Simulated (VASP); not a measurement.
The system is GdO.

```
Gd O
1.0
     0.00000    2.70000    2.70000
     2.70000    0.00000    2.70000
     2.70000    2.70000    0.00000
Gd O
1 1
Direct
  0.00000 0.00000 0.00000
  0.75000 0.75000 0.75000
```

```yaml
Program: VASP 6.6.1
Task: relaxation of cell and atoms
Functional: LDA
Potentials_or_basis: VASP PAW PBE potentials, release 64 (Gd, O)
Cutoff: 600 eV
k_mesh: 8 × 8 × 8
Occupations: fermi-dirac, width 0.05 eV
Spin: collinear spin, ferromagnetic start
Starting_moments: "[7.0, 0.0] μB"
```

At the start: pressure -7.2 GPa; volume 19.68 Å³/atom.

**Question.** How do energy, volume and symmetry change on relaxing?

**Answer.** Over 3 steps the energy falls by 35.8 meV/atom and the volume is 18.19 Å³/atom (-7.6 %); space group F-43m (No. 216, to 0.05 Å); moment 7.01 μB per cell.

The path:
```csv
step,energy change (eV),largest force (eV/Å),pressure (GPa),volume (Å³)
1,0.0000,0.0000,-7.24,39.37
2,-0.0380,0.0000,6.20,34.51
3,-0.0716,0.0000,-0.02,36.38
```

Final structure:
```cif
data_structure
_symmetry_space_group_name_H-M 'P 1'
_symmetry_Int_Tables_number 1
_cell_length_a 3.7193
_cell_length_b 3.7193
_cell_length_c 3.7193
_cell_angle_alpha 60.000
_cell_angle_beta 60.000
_cell_angle_gamma 60.000
_cell_volume 36.38
loop_
_atom_site_label
_atom_site_type_symbol
_atom_site_fract_x
_atom_site_fract_y
_atom_site_fract_z
_atom_site_occupancy
Gd1 Gd 0.00000 0.00000 0.00000 1
O1 O 0.75000 0.75000 0.75000 1
```

Caveat: the PAW data sets were made with another functional, which shifts forces and pressure a little; a cell with one magnetic atom can't hold antiferromagnetic order, which such compounds often take; without U or exact exchange the f levels are misplaced, which can close gaps and shift moments and volumes.

Time and hardware: the LDA cell relaxation behind this (2 atoms in its input) needed 4.5 min of wall time on one MPI rank of Intel Xeon Platinum 8488C (Sapphire Rapids). Launch command: `mpirun -np 1 vasp_std > vasp.out`. The host was shared, so the time is rough.
